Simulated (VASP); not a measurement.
## CsO2: single point with PBE

CsO2:

```
CELL_PARAMETERS angstrom
-2.23850 2.23850 3.67500
2.23850 -2.23850 3.67500
2.23850 2.23850 -3.67500
ATOMIC_POSITIONS crystal
Cs 0.00000 0.00000 0.00000
O 0.41890 0.41890 0.00000
O 0.58110 0.58110 0.00000
```

* Program: VASP 6.6.1
* Task: single point
* Functional: PBE
* Potentials or basis: VASP PAW PBE potentials, release 64 (Cs_sv, O)
* Cutoff: 520 eV
* k mesh: 6 × 6 × 6
* Occupations: gaussian, width 0.1 eV
* Spin: no spin polarisation

```yaml
Pressure: 8.6 GPa
Largest_force: 10.723 eV/Å
Band_gap_on_the_k_mesh: none (metal or under the smearing width)
```

Forces in eV/Å, atoms in the order of the input:
```
Cs    0.000   0.000   0.000
O     0.000   0.000 -10.723
O     0.000   0.000  10.723
```

Stress tensor (GPa, compression positive):
```
-0.29  0.00  0.00
 0.00 -0.29  0.00
 0.00  0.00 26.33
```

Levels at points of the mesh, in eV from the Fermi level:
```csv
k point,band 8,band 9,band 10,band 11,band 12,band 13,band 14,band 15
"(0.00, 0.00, 0.00)",-6.80,-6.80,-0.35,-0.35,2.91,4.19,5.87,6.31
"(0.50, 0.00, 0.00)",-7.35,-6.87,-0.09,-0.02,3.39,5.27,6.27,6.66
"(0.50, 0.50, 0.00)",-6.59,-6.46,-0.82,0.07,4.74,5.32,6.49,7.48
"(0.50, 0.50, 0.50)",-6.66,-6.66,0.12,0.12,2.98,4.61,5.72,7.28
```

Run time: 23 s on 1 thread of Intel(R) Xeon(R) Platinum 8488C (Sapphire Rapids) (shared host), peak memory 0.21 GiB.

Caveat: the standard files for N, O and F lose accuracy on very short bonds; an odd number of electrons without spin polarisation forces a metal; a magnetic or distorted state may lie lower. The run has no spin-orbit coupling, so splittings on Cs are missing.
